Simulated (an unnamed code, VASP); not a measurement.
# SmSb (Fm-3m): VASP beside the unnamed code

Aim: how closely do two programs agree when they are given the same cell, functional and k mesh? The cell is taken from a series of runs on this material, whose earlier steps may have relaxed, scaled, displaced or heated it; both programs get it as it stands.

Program: the unnamed code. Level of theory: plane waves, with VASP 6.6.1 beside it; PBEsol. Results are calculated unless marked as measured.

In doubt: a part-filled 4f shell, where there is one, can sit in one of many states, so energies may not be the lowest and differences between runs may mislead.

### 1. The starting structure

Symmetry: Fm-3m, No. 225, cubic system. The conventional cell has a = 6.324 Å, b = 6.324 Å, c = 6.324 Å, α = 90.00°, β = 90.00°, γ = 90.00°. Sm has 6 Sb at 3.16 Å nearest. Nearest to Sb lie 6 Sm at 3.16 Å. Farther neighbours are not listed.

### 2. The unnamed code: relaxation of cell and atoms, PBEsol

The unnamed code runs on its default PAW (the set named soft_2) files.

The relaxed volume is the usual yardstick between codes: in a stiff, nearly cubic crystal its relative difference is about their pressure difference at one cell divided by the bulk modulus.

Input file input.yaml:

```yaml
crystal:
  lattice:
    - [0.0, 3.162034, 3.162034]
    - [3.162034, 0.0, 3.162034]
    - [3.162034, 3.162034, 0.0]
  atoms:
    - { symbol: Sm, position: [0.5, 0.5, 0.5], spin: 5.0 }
    - { symbol: Sb, position: [0.0, 0.0, 0.0] }
magnetization:
  spin_polarized: true
basis:
  ecutwfc: 420
  xc_grid: 2
hamiltonian:
  xc: pbesol
kpoints:
  mp_grid: { grid: [11, 11, 11] }
scf:
  occupations: { method: fermi_dirac, width: 0.05 }
  max_iter: 150
output:
  forces: true
  stress: true
relax:
  f_tol: 0.01
  max_steps: 60
  cell: {}
checkpoint:
  write: "../pbesol.run"
  compress: false
  write_wavefunctions: false
  write_every: 100000
```

On the command line:

```sh
dft run input.yaml --threads 4 --pin off --max-ram 5652MiB --backend cpu --events-out ev --progress --plain --runs-dir out
```

Numbers of over 12 decimals in the logs are rounded to 6 here.

Log:

```text
Warning: where an SCF of this run starts from atoms to list the orders of its open shells, Sm (site 0, from 0) starts with 5.22 μB on its 4f shell, in the place of the 5.00 μB that the deck gives it: an open f shell starts with all that it can hold by Hund's first rule. To start from spheres of the given moment, type scf.initial_density.shell_occupations: []
band count auto-derived: 23 (N_el = 31.0; filled up to band 16; 22 by the electrons, moments and atoms)
Engine: dft, aarch64-unknown-linux-gnu
Pseudopotentials: kind: paw
Pseudopotential: Sm, paw, valence charge 16, recommended cutoff 420 eV (normal), Sm.paw
Pseudopotential: Sb, paw, valence charge 15, recommended cutoff 420 eV (normal), Sb.paw
Functional definition: PBEsol
  exchange = pbesol_x
  correlation = pbesol_c
Crystal: 2 atoms, lattice volume = 63.231 Å³
Basis set: ecut = 420 eV, 1243 PW (Γ), exchange–correlation on 60×60×60 points (8 copies of the dense FFT grid, shifted against one another)
Bands: 23, of which v1, the nominal top of the filled ones, is band 16 counted from 1 (15 counted from 0)
Symmetry: 48 space group operations
Space group: Fm-3m (ITA 225), of the structure as read, at distance tolerance 4.0e-5 Å
Magnetic group: BNS 225.116 (UNI 1618), of the structure as read, at distance tolerance 4.0e-5 Å
k-points: 56 of 1331
Non-local potential: Sm, projectors of the file, l = 0: 3, l = 1: 2, l = 2: 2, l = 3: 3
Non-local potential: Sb, projectors of the file, l = 0: 2, l = 1: 2, l = 2: 2, l = 3: 2
PAW form: soft (Blöchl's): semilocal exchange-correlation on the pseudo side does not see the compensation charge
PAW frozen core: Sm, regenerated for the run's functional, and the local potential with it (the file was generated under x = pbe(κ = 0.804, μ = 0.219515), c = pbe(β = 0.066725))
PAW frozen core: Sb, regenerated for the run's functional, and the local potential with it (the file was generated under x = pbe(κ = 0.804, μ = 0.219515), c = pbe(β = 0.066725))
PAW one-centre angular grid: Sm, 590 points (default); XC on 64 Gauss nodes
PAW one-centre angular grid: Sb, 590 points (default); XC on 64 Gauss nodes
Initial density: superposition of atomic densities (chi_scale 0.1, normalization cell, long waves kept (reshape's long-wave potential 0.00 eV rms))
Starting moments: Σ|m| = 5 μB on 1 of 2 sites
Initial wavefunctions: pseudopotential atomic-orbital guess
Functional: x = pbesol(κ = 0.804, μ = 0.123457), c = pbesol(β = 0.046)
SCF iter   1: F=—  HF=-14554.889573 eV  |F-HF|=—  |Δ(HF+E_count)|=         —  Δρ=4.83e-2 (↑4.83e-2 ↓1.76e-2)  dr2=3.62e0  dr2_m=2.75e-1  M=5.502 μB ∫|m|=5.648 μB  β_m=0.30  ethr=3.10e-3  ⟨swp⟩=6.0  Hψ=11989  notcnv=0
Mixer restart at iter 1: flushing history
preconditioner: auto → Kerker (q_TF=auto, 2.423 Å⁻¹)  [metal: Δε(μ)=0.005 eV  Ē_g=16.330 eV  σ=0.050 eV  W_gap=0.02  n_scr=14 (ndim 8)  ℏωp=25.1 eV  f_vac=0.000  D(μ)=17.22/eV (n_scr^D=338)]
spin=Collinear: Kerker preconditioning applied to the charge; magnetization (m = ρ↑ − ρ↓) channel mixes plain (no charge-response kernel on spin).
SCF iter   2: F=—  HF=-14554.765255 eV  |F-HF|=—  |Δ(HF+E_count)|=   1.24e-1  Δρ=2.66e-2 (↑2.66e-2 ↓1.20e-2)  dr2=1.43e0  dr2_m=7.21e-2  M=5.442 μB ∫|m|=5.614 μB  β_m=0.45  ethr=3.10e-3  ⟨swp⟩=3.5  Hψ=5781  notcnv=0  defer=142
SCF iter   3: F=—  HF=-14554.746354 eV  |F-HF|=—  |Δ(HF+E_count)|=   1.89e-2  Δρ=9.15e-3 (↑9.15e-3 ↓5.20e-3)  dr2=2.30e-1  dr2_m=5.48e-3  M=5.403 μB ∫|m|=5.629 μB  β_m=0.58  ethr=3.10e-3  ⟨swp⟩=4.1  Hψ=6046  notcnv=0  defer=141
SCF iter   4: F=—  HF=-14554.742540 eV  |F-HF|=—  |Δ(HF+E_count)|=         —  Δρ=2.29e-3 (↑2.29e-3 ↓2.00e-3)  dr2=1.75e-2  dr2_m=2.38e-4  M=5.396 μB ∫|m|=5.669 μB  β_m=0.58  ethr=7.43e-4  ⟨swp⟩=3.5  Hψ=5964  notcnv=0  defer=113
Mixer restart at iter 4: flushing history
SCF iter   5: F=—  HF=-14554.745101 eV  |F-HF|=—  |Δ(HF+E_count)|=   2.56e-3  Δρ=1.86e-3 (↑1.86e-3 ↓1.37e-3)  dr2=7.40e-3  dr2_m=2.90e-4  M=5.390 μB ∫|m|=5.669 μB  β_m=0.58  ethr=5.64e-5  ⟨swp⟩=2.0  Hψ=3799  notcnv=0  defer=109
SCF iter   6: F=—  HF=-14554.748593 eV  |F-HF|=—  |Δ(HF+E_count)|=   3.49e-3  Δρ=1.47e-3 (↑1.47e-3 ↓5.79e-4)  dr2=1.69e-3  dr2_m=2.64e-4  M=5.385 μB ∫|m|=5.667 μB  β_m=0.90  ethr=2.39e-5  ⟨swp⟩=2.0  Hψ=3668  notcnv=0  defer=111
SCF iter   7: F=—  HF=-14554.751004 eV  |F-HF|=—  |Δ(HF+E_count)|=   2.41e-3  Δρ=1.58e-3 (↑1.58e-3 ↓1.76e-4)  dr2=1.27e-3  dr2_m=3.38e-4  M=5.377 μB ∫|m|=5.657 μB  β_m=0.95  ethr=5.44e-6  ⟨swp⟩=2.1  Hψ=4815  notcnv=0  defer=111
SCF iter   8: F=—  HF=-14554.752998 eV  |F-HF|=—  |Δ(HF+E_count)|=   1.99e-3  Δρ=5.52e-4 (↑5.52e-4 ↓3.48e-4)  dr2=1.87e-4  dr2_m=3.34e-5  M=5.376 μB ∫|m|=5.651 μB  β_m=0.95  ethr=4.10e-6  ⟨swp⟩=2.1  Hψ=5005  notcnv=0  defer=111
[...]
SCF iter   8: F=—  HF=-14554.753632 eV  |F-HF|=—  |Δ(HF+E_count)|=   1.61e-7  Δρ=2.50e-6 (↑2.50e-6 ↓9.73e-7)  dr2=6.88e-9  dr2_m=7.30e-10  M=5.373 μB ∫|m|=5.643 μB  β_m=0.97  ethr=2.87e-10  ⟨swp⟩=2.0  Hψ=4391  notcnv=0
SCF iter   9: F=—  HF=-14554.753632 eV  |F-HF|=—  |Δ(HF+E_count)|=   2.45e-8  Δρ=1.74e-5 (↑1.74e-5 ↓1.75e-6)  dr2=2.08e-7  dr2_m=4.46e-8  M=5.373 μB ∫|m|=5.643 μB  β_m=0.99  ethr=2.22e-11  ⟨swp⟩=2.0  Hψ=4363  notcnv=0
SCF iter  10: F=-14554.753632 eV  HF=-14554.753632 eV  |F-HF|=1.15e-10  |Δ(HF+E_count)|=   1.05e-8  Δρ=4.44e-7 (↑4.44e-7 ↓9.25e-8)  dr2=1.24e-10  dr2_m=3.04e-11  M=5.373 μB ∫|m|=5.643 μB  ethr=2.22e-11  ⟨swp⟩=1.2  Hψ=6805  notcnv=0
SCF 2 converged in 10 iterations: F = -14554.753632 eV  dr2 = 1.24e-10
relax step   2: F+E_penalty+E_count = -14554.75363214 eV  Δ(F+E_penalty+E_count) = -4.702e-4 eV  max|allowed force component| = 7.724e-30 eV/Å  Δτ_max = 0.0000 Å  P = +0.094 GPa  Ω = 62.692 Å³  energy of the carried Pulay correction = +1.339e-4 eV  (10 SCF iters, dr2 threshold 2.00e-7 eV, accepted)
[...]
relax step   3: F+E_penalty+E_count = -14554.75363750 eV  Δ(F+E_penalty+E_count) = -5.360e-6 eV  max|allowed force component| = 1.709e-29 eV/Å  Δτ_max = 0.0000 Å  P = -0.001 GPa  Ω = 62.823 Å³  energy of the carried Pulay correction = +1.014e-4 eV  (8 SCF iters, dr2 threshold 2.21e-8 eV, accepted)
[...]
relax step   4: F+E_penalty+E_count = -14554.75352685 eV  Δ(F+E_penalty+E_count) = +1.106e-4 eV  max|allowed force component| = 1.124e-29 eV/Å  Δτ_max = 0.0000 Å  P = -0.000 GPa  Ω = 62.823 Å³  stress off target by 2.77e-4 GPa  SCF on the basis re-selected at this cell (its energy is not comparable with the rows above)  (9 SCF iters)
basis re-selected at this cell: Δ(F+E_penalty+E_count) = +1.106e-4 eV, ΔP = +0.000 GPa vs the last step (what re-selecting the basis moved, of the pressure what is left beyond the Pulay correction that the steps carried, after the strain that the cell walked since its last selection, with what the two solves' SCF thresholds leave and, on support functions, any second-order correction that the steps lacked; it is no m [...]
SCF converged after 9 iterations
Magnetization: 5.3730 μB (18.1865 up, 12.8135 down)
Absolute magnetization: 5.6450 μB (∫|ρ↑−ρ↓|, with the PAW one-centre terms)
Spin contamination: 0.1591 ħ² per cell (⟨S²⟩ above its minimum at these occupations)
Per-site moments (μB) at R_I (Å): [(5.442257, 1.301525), (-0.108342, 1.301525)]
Free energy (F): -14554.753527 eV
Harris-Foulkes:  -14554.753527 eV  (|F-HF|=3.64e-12)
Internal energy: -14554.655249 eV  (E = F + TS)
E sigma→0 (E₀):  -14554.704388 eV
Entropy (-TS):   -0.098278 eV (-49.139 meV/atom)
Fermi energy:    9.933691 eV
--- Per-component energies (eV) ---
  E_band       = -176.693051
  E_kinetic    = 546.204264
  E_local      = -3137.795895  (includes V_loc(G=0)·N_el)
  E_nonlocal   = 761.126254
  E_hartree    = 1326.784831
  E_xc         = -314.403806
  E_vxc        = -291.184669  (∫ρ·V_xc dr)
  E_paw        = -10624.480685  (= ΣΔE_a)
  E_vpaw       = -708.612548  (= ΣTr[D̂ρ^β])
  E_aug_tail   = -0.000002  (compensation charges beyond the density's cutoff)
  E_ewald      = -3112.933824
  E_core_change = 0.843615  (= ΣΔE_core)
  E_smearing   = -0.098278  (= −TS)
  E_closure    = -0.000000  (closes the sum)
  Σ components = -14554.753527   (vs F -14554.753527, Δ=0.00e0)
--- Forces (eV/Å), atoms counted from 1 ---
  atom   1  Sm     0.00000000    -0.00000000    -0.00000000
  atom   2  Sb    -0.00000000     0.00000000     0.00000000
  max |Σ_I F_I| component: 1.96e-29 eV/Å
--- Stress (GPa, compression-positive) ---
       -0.000277      -0.000000       0.000000
        0.000000      -0.000277      -0.000000
       -0.000000      -0.000000      -0.000277
  P = ⅓ Tr σ = -0.0003 GPa (-0.003 kbar)
--- Relaxed structure (3 steps of the walk, 3 accepted, 1 SCFs on fresh bases) ---
  F+E_penalty+E_count = -14554.75352685 eV   max|allowed force component| = 1.124e-29 eV/Å   (the final SCF, on the basis selected at the relaxed cell)
  cell:  # Å, volume = 62.8225 Å³
    - [0, 3.155211, 3.155211]
    - [3.155211, 0, 3.155211]
    - [3.155211, 3.155211, 0]
  atoms:
    - { symbol: Sm, position: [0.5, 0.5, 0.5] }
    - { symbol: Sb, position: [0, 0, 0] }
```

The job ended after 33 s (4 threads of Arm Neoverse N1, shared host; peak memory 0.52 GiB).

Reading the cycles: dr2 is the Hartree energy of the density residual (eV), the measure of convergence; HF is the Harris–Foulkes estimate of the energy, which meets the free energy F at convergence.

(Part 1 of 2 ends here.)

[Lines on the potential files, build, host, timing and source positions are cut from VASP's logs without a mark.]

[Logs are printed without paths, hosts, clocks, repeated set-up lines and the standing remarks that a program may print on its own settings, such as how far it seeks lower states.]

[Hosts, paths, dates, database ids (printed as entryN), source tags and the programs' standing remarks are cut or masked in the printed files.]

[VASP runs that did not converge can be left out without a line of their own.]
